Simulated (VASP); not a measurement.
Wanted: the native input for a VASP 6.6.1 run.

| Property | Result |
| --- | --- |
| Task | single point |
| Functional | PBEsol |
| Potentials or basis | VASP PAW PBE potentials, release 64 (Hf_pv, Al, Ag) |
| Cutoff | 520 eV |
| k mesh | 5 × 5 × 5 |
| Occupations | methfessel-paxton, width 0.05 eV |
| Spin | no spin polarisation |
| Dipole correction | no |
| Further INCAR settings | ALGO = Normal; EDIFF = 1e-07; NBANDS = 29 |

The structure of Hf2Al3Ag lies in POSCAR:

```
Hf2Al3Ag
1.0
    2.6584669300      1.5348666000      4.2457426300
   -2.6584669300      1.5348666000      4.2457426300
    0.0000000000     -3.0697332000      4.2457426300
Hf Al Ag
2 3 1
Direct
    0.6234436306      0.6234436306      0.6234436306
    0.3765563701      0.3765563701      0.3765563701
   -0.0000000005      0.5000000013      0.0000000004
    0.5000000013     -0.0000000005      0.0000000004
    0.0000000004      0.0000000004      0.5000000004
    0.0000000000      0.0000000000      0.0000000000
```

The input as run:

INCAR

```
  PREC = Accurate
  ENCUT = 520
  EDIFF = 1E-7
  ISMEAR = 1
  SIGMA = 0.05
  LREAL = False
  LASPH = True
  NELM = 100
  ALGO = Normal
  ISIF = 2
  LWAVE = False
  LCHARG = False
  GGA = PS
  NBANDS = 29
```

KPOINTS

```
regular mesh
0
Gamma
  5 5 5
```

Potentials or basis: VASP PAW PBE potentials, release 64 (Hf_pv, Al, Ag).

The run is started by

```console
$ cat potpaw_PBE.64/Hf_pv/POTCAR potpaw_PBE.64/Al/POTCAR potpaw_PBE.64/Ag/POTCAR > POTCAR
$ mpirun -np 1 vasp_std > vasp.out
```

It gave:

The pressure is -1.6 GPa, the largest force is 0.143 eV/Å and the band gap on the k mesh is zero (band 20 reaches 7.42 eV, above the bottom of band 21 at 5.71 eV).

Caveat: the PAW data sets were made with another functional, which shifts forces and pressure a little; spin-orbit coupling is left out, which moves the levels of the heavy elements.

Wall time 84 s on 1 thread of Intel(R) Xeon(R) Platinum 8259CL CPU @ 2.50GHz (Skylake/Cascade Lake), on a shared host, peak memory 0.26 GiB.
